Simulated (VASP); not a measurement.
# The (1 0 0) face of GaNi: what the settings do to the level below the vacuum, part 3 of 6

Aim: find which settings matter for a slab model of the (1 0 0) face of GaNi, and what they cost. The start is a cell from a database of measured crystal structures.

VASP 6.6.1, plane waves and PAW; the level of theory is named at each step.

So far, highest filled level below the vacuum (eV): step 2 (the base run) 4.45; step 3 (another mesh, mesh points along a 3, k-mesh 3×3×1) 4.24.

The database entry behind the starting cell differs from later determinations by our own check (about 0.2 % long), so it need not match the best structure at ambient conditions.

## 7. Another vacuum, vacuum width 5

Level of this step: PBEsol, spin-polarised from a ferromagnetic start; plane waves and PAW (Ga_d, Ni_pv) (VASP).

Too little vacuum lets the faces of neighbouring images overlap, and too much only costs plane waves.

Input file INCAR:

```
SYSTEM = Ga4Ni3
PREC = Normal
ENCUT = 450
EDIFF = 1E-06
NELM = 120
ISMEAR = 0
SIGMA = 0.05
LREAL = .FALSE.
ALGO = Normal
GGA = PS
NBANDS = 65
ISPIN = 2
MAGMOM = 0 0 0 0 1 1 1
LMAXMIX = 4
LORBIT = 11
LWAVE = .FALSE.
LCHARG = .FALSE.
KPAR = 4
IDIPOL = 3
LDIPOL = .TRUE.
DIPOL = 0.5 0.5 0.5
LVHAR = .TRUE.
LVACPOTAV = .TRUE.
```

Input file POSCAR:

```
Ga4Ni3
1.0
    2.8860000000      0.0000000000      0.0000000000
    0.0000000000      2.8860000000      0.0000000000
    0.0000000000      0.0000000000     13.6579999700
Ga Ni
4 3
Direct
    0.0000000000      0.0000000000      0.1830429057
    0.0000000000      0.0000000000      0.3943476294
    0.0000000000      0.0000000000      0.6056523706
    0.0000000000      0.0000000000      0.8169570943
    0.5000000000      0.5000000000      0.2886952762
    0.5000000000      0.5000000000      0.5000000000
    0.5000000000      0.5000000000      0.7113047238
```

Input file KPOINTS:

```
Automatic mesh
0
Gamma
9 9 1
0 0 0
```

Potentials, in the order of the species: Ga_d and Ni_pv (PBE family, release 64).

On the command line:

```console
> mpirun -np 4 vasp_std
```

The program printed:

```text
[... set-up lines as in an earlier step ...]
 entering main loop
       N       E                     dE             d eps       ncg     rms          rms(c)
DAV:   1     0.123770968727E+04    0.12377E+04   -0.47852E+04  4749   0.264E+03
DAV:   2     0.156808918803E+03   -0.10809E+04   -0.10322E+04  3900   0.808E+02
DAV:   3    -0.254604512060E+02   -0.18227E+03   -0.17466E+03  4234   0.255E+02
DAV:   4    -0.359730986583E+02   -0.10513E+02   -0.10366E+02  4731   0.647E+01
DAV:   5    -0.362444675139E+02   -0.27137E+00   -0.27106E+00  4958   0.111E+01    0.195E+01
DAV:   6    -0.408451108243E+02   -0.46006E+01   -0.50855E+01  4300   0.629E+01    0.318E+01
DAV:   7    -0.333180625054E+02    0.75270E+01   -0.14299E+01  4572   0.428E+01    0.767E+00
DAV:   8    -0.331946855875E+02    0.12338E+00   -0.36755E+00  5244   0.213E+01    0.671E+00
DAV:   9    -0.330613247464E+02    0.13336E+00   -0.16341E+00  4564   0.134E+01    0.358E+00
DAV:  10    -0.330368970219E+02    0.24428E-01   -0.58327E-01  4535   0.725E+00    0.153E+00
DAV:  11    -0.330573220597E+02   -0.20425E-01   -0.10363E-01  4622   0.301E+00    0.972E-01
DAV:  12    -0.330941095839E+02   -0.36788E-01   -0.29095E-02  4527   0.131E+00    0.552E-01
DAV:  13    -0.330999703299E+02   -0.58607E-02   -0.84707E-03  4925   0.102E+00    0.198E-01
DAV:  14    -0.331007432265E+02   -0.77290E-03   -0.18535E-03  4718   0.261E-01    0.136E-01
DAV:  15    -0.331009577362E+02   -0.21451E-03   -0.71125E-04  4492   0.190E-01    0.483E-02
DAV:  16    -0.331009953470E+02   -0.37611E-04   -0.66692E-05  4508   0.591E-02    0.354E-02
DAV:  17    -0.331010142479E+02   -0.18901E-04   -0.25654E-05  4232   0.468E-02    0.157E-02
DAV:  18    -0.331010268599E+02   -0.12612E-04   -0.59355E-06  3752   0.169E-02    0.107E-02
DAV:  19    -0.331010423766E+02   -0.15517E-04   -0.11871E-05  3122   0.133E-02    0.504E-03
DAV:  20    -0.331010476463E+02   -0.52698E-05   -0.62356E-06  3125   0.711E-03    0.337E-03
DAV:  21    -0.331010482510E+02   -0.60461E-06   -0.76436E-07  2764   0.492E-03
 -----------------------------------------------------------------------------
|                                                                             |
|           W    W    AA    RRRRR   N    N  II  N    N   GGGG   !!!           |
|           W    W   A  A   R    R  NN   N  II  NN   N  G    G  !!!           |
|           W    W  A    A  R    R  N N  N  II  N N  N  G       !!!           |
|           W WW W  AAAAAA  RRRRR   N  N N  II  N  N N  G  GGG   !            |
|           WW  WW  A    A  R   R   N   NN  II  N   NN  G    G                |
|           W    W  A    A  R    R  N    N  II  N    N   GGGG   !!!           |
|                                                                             |
|     The minimum charge density times volume of the cell along the axis      |
|     of the dipole correction is larger 1E-1, which could mean that your     |
|     workfunction is not accurate as there is no field free region in        |
|     your cell. Please consider either increasing the size of your cell      |
|     along the dipole correction (vacuum dimension) or perhaps               |
|     increasing the precision of your calculation.                           |
|                                                                             |
 -----------------------------------------------------------------------------

 [... a notice as in an earlier step ...]

   1 F= -.33101048E+02 E0= -.33098530E+02  d E =-.503573E-02  mag=     0.0000
 -----------------------------------------------------------------------------
|                                                                             |
|           W    W    AA    RRRRR   N    N  II  N    N   GGGG   !!!           |
|           W    W   A  A   R    R  NN   N  II  NN   N  G    G  !!!           |
|           W    W  A    A  R    R  N N  N  II  N N  N  G       !!!           |
|           W WW W  AAAAAA  RRRRR   N  N N  II  N  N N  G  GGG   !            |
|           WW  WW  A    A  R   R   N   NN  II  N   NN  G    G                |
|           W    W  A    A  R    R  N    N  II  N    N   GGGG   !!!           |
|                                                                             |
|     The minimum charge density times volume of the cell along the axis      |
|     of the dipole correction is larger 1E-1, which could mean that your     |
|     workfunction is not accurate as there is no field free region in        |
|     your cell. Please consider either increasing the size of your cell      |
|     along the dipole correction (vacuum dimension) or perhaps               |
|     increasing the precision of your calculation.                           |
|                                                                             |
 -----------------------------------------------------------------------------

 [... a notice as in an earlier step ...]
```

Run time: 19 s. Hardware: 4 MPI ranks of Intel Xeon 6975P-C (Granite Rapids), shared host; peak memory 0.94 GiB.

OUTCAR, selected parts (step 7):

```text
   ENCUT  =  450.0 eV  33.07 Ry    5.75 a.u.   4.99  4.99 23.62*2*pi/ulx,y,z

   NELECT =     100.0000    total number of electrons

 dipolmoment           0.000000      0.000000      0.000000 electrons x Angstroem

 E-fermi :   5.5464

 spin component 1
 k-point     1 :       0.0000    0.0000    0.0000
  band No.  band energies     occupation
    ...
     46       4.1070      1.00000
     47       4.1093      1.00000
     48       4.1101      1.00000
     49       4.6370      1.00000
     50       5.1967      1.00000
     51       5.8684      0.00000
     52       8.9284      0.00000
     53      10.8322      0.00000
     54      10.8322      0.00000
     55      11.4589      0.00000
    ...

 k-point     2 :       0.1111    0.0000    0.0000
  band No.  band energies     occupation
    ...
     46       4.0036      1.00000
     47       4.0525      1.00000
     48       4.0541      1.00000
     49       4.6761      1.00000
     50       5.3250      1.00000
     51       6.1169      0.00000
     52       9.1286      0.00000
     53       9.2199      0.00000
     54      10.1992      0.00000
     55      11.1909      0.00000
    ...

  Total       -2.3786157     -2.3786157     -1.5046559      0.0000000      0.0000000      0.0000000
  in kB      -33.5007935    -33.5007935    -21.1918077      0.0000000      0.0000000      0.0000000
  external PRESSURE =     -29.3977982 kB  Pullay stress =       0.0000000 kB

 POSITION                                       TOTAL-FORCE (eV/Angst)
 -----------------------------------------------------------------------------------
      0.00000      0.00000      2.50000         0.000000      0.000000     -0.048262
      0.00000      0.00000      5.38600         0.000000      0.000000     -0.076077
      0.00000      0.00000      8.27200        -0.000000      0.000000      0.076077
      0.00000      0.00000     11.15800        -0.000000      0.000000      0.048262
      1.44300      1.44300      3.94300        -0.000000     -0.000000      0.120230
      1.44300      1.44300      6.82900         0.000000      0.000000      0.000000
      1.44300      1.44300      9.71500         0.000000      0.000000     -0.120230
 -----------------------------------------------------------------------------------
    total drift:                                0.000000      0.000000      0.000000

  FREE ENERGIE OF THE ION-ELECTRON SYSTEM (eV)
  ---------------------------------------------------
  free  energy   TOTEN  =       -33.1010482510 eV

  energy  without entropy=      -33.0960125249  energy(sigma->0) =      -33.09853039

 magnetization (x)
# of ion       s       p       d       tot
------------------------------------------
    1        0.000   0.000  -0.000   0.000
    2        0.000  -0.000  -0.000  -0.000
    3        0.000  -0.000  -0.000  -0.000
    4        0.000   0.000  -0.000   0.000
    5        0.000   0.000   0.000   0.000
    6       -0.000  -0.000  -0.000  -0.000
    7        0.000   0.000   0.000   0.000
--------------------------------------------------
tot          0.000   0.000   0.000   0.000

[... 3 parts as in an earlier step ...]

[... 18 further parts left out ...]
```

Numbers from this step:

```
electronic cycles       : 21
free energy (TOTEN)     : -33.10 eV
energy at zero smearing : -33.10 eV
Fermi energy            : 5.546 eV
```

Force by atom:

| atom | x (eV/Å) | y (eV/Å) | z (eV/Å) | size |
| --- | --- | --- | --- | --- |
| Ga1 | 0.000 | 0.000 | -0.048 | 0.048 |
| Ga2 | 0.000 | 0.000 | -0.076 | 0.076 |
| Ga3 | 0.000 | 0.000 | 0.076 | 0.076 |
| Ga4 | 0.000 | 0.000 | 0.048 | 0.048 |
| Ni5 | 0.000 | 0.000 | 0.120 | 0.120 |
| Ni6 | 0.000 | 0.000 | 0.000 | 0.000 |
| Ni7 | 0.000 | 0.000 | -0.120 | 0.120 |

The program found no flat vacuum in this gap and printed no vacuum level, so no level below the vacuum can be given.

## 8. Another vacuum, vacuum width 8

INCAR is that of step 7.

Input file POSCAR:

```
Ga4Ni3
1.0
    2.8860000000      0.0000000000      0.0000000000
    0.0000000000      2.8860000000      0.0000000000
    0.0000000000      0.0000000000     16.6579999700
Ga Ni
4 3
Direct
    0.0000000000      0.0000000000      0.2401248654
    0.0000000000      0.0000000000      0.4133749504
    0.0000000000      0.0000000000      0.5866250496
    0.0000000000      0.0000000000      0.7598751346
    0.5000000000      0.5000000000      0.3267499150
    0.5000000000      0.5000000000      0.5000000000
    0.5000000000      0.5000000000      0.6732500850
```

KPOINTS is that of step 7.

On the command line:

```console
> mpirun -np 4 vasp_std
```

The program printed:

```text
[... set-up lines as in an earlier step ...]
 entering main loop
       N       E                     dE             d eps       ncg     rms          rms(c)
DAV:   1     0.122263211926E+04    0.12226E+04   -0.49795E+04  4870   0.250E+03
DAV:   2     0.150872002009E+03   -0.10718E+04   -0.10247E+04  3900   0.790E+02
DAV:   3    -0.256590251134E+02   -0.17653E+03   -0.17007E+03  4262   0.249E+02
DAV:   4    -0.359686951724E+02   -0.10310E+02   -0.10211E+02  4733   0.634E+01
[...]
DAV:  22    -0.330497538631E+02   -0.48413E-04   -0.20337E-05  3873   0.149E-02    0.390E-03
DAV:  23    -0.330497551287E+02   -0.12657E-05   -0.23546E-06  3068   0.683E-03    0.186E-03
DAV:  24    -0.330497551770E+02   -0.48225E-07   -0.30667E-07  2716   0.390E-03
 [... a notice as in an earlier step ...]

   1 F= -.33049755E+02 E0= -.33046996E+02  d E =-.551870E-02  mag=     0.0003
 [... a notice as in an earlier step ...]
```

Elapsed: 26 s, on 4 MPI ranks; peak memory 1.1 GiB.

Parts of OUTCAR (step 8):

```text
  Total       -2.7599372     -2.7599372     -0.2412744      0.0000000      0.0000000      0.0000000
  in kB      -31.8708964    -31.8708964     -2.7861621      0.0000000      0.0000000      0.0000000
  external PRESSURE =     -22.1759850 kB  Pullay stress =       0.0000000 kB

 POSITION                                       TOTAL-FORCE (eV/Angst)
 -----------------------------------------------------------------------------------
      0.00000      0.00000      4.00000        -0.000000      0.000000     -0.078298
      0.00000      0.00000      6.88600        -0.000000      0.000000     -0.027642
      0.00000      0.00000      9.77200        -0.000000     -0.000000      0.027642
      0.00000      0.00000     12.65800        -0.000000     -0.000000      0.078298
      1.44300      1.44300      5.44300         0.000000     -0.000000      0.156382
      1.44300      1.44300      8.32900        -0.000000      0.000000     -0.000000
      1.44300      1.44300     11.21500        -0.000000      0.000000     -0.156382
 -----------------------------------------------------------------------------------
    total drift:                                0.000000      0.000000      0.000000

  FREE ENERGIE OF THE ION-ELECTRON SYSTEM (eV)
  ---------------------------------------------------
  free  energy   TOTEN  =       -33.0497551770 eV

  energy  without entropy=      -33.0442364727  energy(sigma->0) =      -33.04699582

 magnetization (x)
# of ion       s       p       d       tot
------------------------------------------
    1        0.000   0.000   0.000   0.000
    2        0.000   0.000  -0.000   0.000
    3        0.000   0.000  -0.000   0.000
    4        0.000   0.000   0.000   0.000
    5       -0.000   0.000   0.000   0.000
    6       -0.000  -0.000  -0.000  -0.000
    7       -0.000   0.000   0.000   0.000
--------------------------------------------------
tot          0.000   0.000   0.000   0.000

[... 1 part as in an earlier step ...]

[... 2 further parts left out ...]
[key lines of the parts left out:]
E-fermi :   3.6958
```

The program found no flat vacuum in this gap and printed no vacuum level, so no level below the vacuum can be given.

## 9. Another vacuum, vacuum width 24

INCAR is that of step 8.

Input file POSCAR:

```
Ga4Ni3
1.0
    2.8860000000      0.0000000000      0.0000000000
    0.0000000000      2.8860000000      0.0000000000
    0.0000000000      0.0000000000     32.6579999700
Ga Ni
4 3
Direct
    0.0000000000      0.0000000000      0.3674444244
    0.0000000000      0.0000000000      0.4558148057
    0.0000000000      0.0000000000      0.5441851943
    0.0000000000      0.0000000000      0.6325555756
    0.5000000000      0.5000000000      0.4116296187
    0.5000000000      0.5000000000      0.5000000000
    0.5000000000      0.5000000000      0.5883703813
```

KPOINTS is that of step 8.

On the command line:

```console
> mpirun -np 4 vasp_std
```

The program printed:

```text
[... set-up lines as in an earlier step ...]
 entering main loop
       N       E                     dE             d eps       ncg     rms          rms(c)
DAV:   1     0.107207261259E+04    0.10721E+04   -0.53502E+04  5183   0.194E+03
DAV:   2     0.101589802448E+03   -0.97048E+03   -0.93515E+03  3956   0.666E+02
DAV:   3    -0.291429754512E+02   -0.13073E+03   -0.12715E+03  4611   0.211E+02
DAV:   4    -0.360215233681E+02   -0.68785E+01   -0.68296E+01  4597   0.495E+01
[...]
DAV:  35    -0.330473799281E+02   -0.28610E-04   -0.41065E-07  2532   0.355E-03    0.937E-04
DAV:  36    -0.330473866920E+02   -0.67639E-05   -0.35678E-07  2529   0.236E-03    0.510E-04
DAV:  37    -0.330473876645E+02   -0.97242E-06   -0.98844E-08  2584   0.168E-03
 [... a notice as in an earlier step ...]

   1 F= -.33047388E+02 E0= -.33044691E+02  d E =-.539254E-02  mag=     0.0000
```

The job ended after 76 s (4 MPI ranks; peak memory 1.8 GiB; 5 min of CPU time).

Parts of OUTCAR (step 9):

```text
  Total       -2.7545797     -2.7545797     -0.1893436      0.0000000     -0.0000000      0.0000000
  in kB      -16.2249619    -16.2249619     -1.1152673      0.0000000     -0.0000000      0.0000000
  external PRESSURE =     -11.1883970 kB  Pullay stress =       0.0000000 kB

 POSITION                                       TOTAL-FORCE (eV/Angst)
 -----------------------------------------------------------------------------------
      0.00000      0.00000     12.00000         0.000000     -0.000000     -0.084651
      0.00000      0.00000     14.88600         0.000000     -0.000000     -0.029770
      0.00000      0.00000     17.77200        -0.000000     -0.000000      0.029770
      0.00000      0.00000     20.65800        -0.000000     -0.000000      0.084651
      1.44300      1.44300     13.44300        -0.000000      0.000000      0.103867
      1.44300      1.44300     16.32900        -0.000000      0.000000      0.000000
      1.44300      1.44300     19.21500        -0.000000      0.000000     -0.103867
 -----------------------------------------------------------------------------------
    total drift:                                0.000000      0.000000     -0.000000

  FREE ENERGIE OF THE ION-ELECTRON SYSTEM (eV)
  ---------------------------------------------------
  free  energy   TOTEN  =       -33.0473876645 eV

  energy  without entropy=      -33.0419951276  energy(sigma->0) =      -33.04469140

 magnetization (x)
# of ion       s       p       d       tot
------------------------------------------
    1       -0.000  -0.000   0.000  -0.000
    2       -0.000   0.000   0.000  -0.000
    3       -0.000   0.000   0.000  -0.000
    4       -0.000  -0.000   0.000  -0.000
    5       -0.000  -0.000  -0.000  -0.000
    6       -0.000  -0.000   0.000   0.000
    7       -0.000  -0.000  -0.000  -0.000
--------------------------------------------------
tot         -0.000  -0.000  -0.000  -0.000

[... 1 part as in an earlier step ...]

[... 2 further parts left out ...]
[key lines of the parts left out:]
E-fermi :  -0.3016
```

Against the base run its depth below the vacuum changes by -0.00 eV and the energy by +0.1 meV an atom.

## 10. The series together

Times are for 4 MPI ranks of Intel Xeon 6975P-C (Granite Rapids), shared host. Results by setting:

| no. | vacuum width | electronic cycles | free energy (TOTEN) (eV) | moment of the cell, from the last line of the log (μB) | time | memory (GiB) |
| --- | --- | --- | --- | --- | --- | --- |
| 1 | 5 | 21 | -33.10 | 0 | 19 s | 0.94 |
| 2 | 8 | 24 | -33.05 | 3.00e-4 | 26 s | 1.1 |
| 3 | 24 | 37 | -33.05 | 0 | 76 s | 1.8 |

[end of part 3 of 6]

[Lines on the potential files, build, host, timing and source positions are cut from VASP's logs without a mark.]

[Logs are printed without paths, hosts, clocks, repeated set-up lines and the standing remarks that a program may print on its own settings, such as how far it seeks lower states.]

[Hosts, paths, dates, database ids (printed as entryN), source tags and the programs' standing remarks are cut or masked in the printed files.]

[In band tables of VASP the shares of atoms and orbitals are scaled to a sum of 1 inside the atoms' spheres.]

[Runs that stopped without an error message from VASP are left out.]
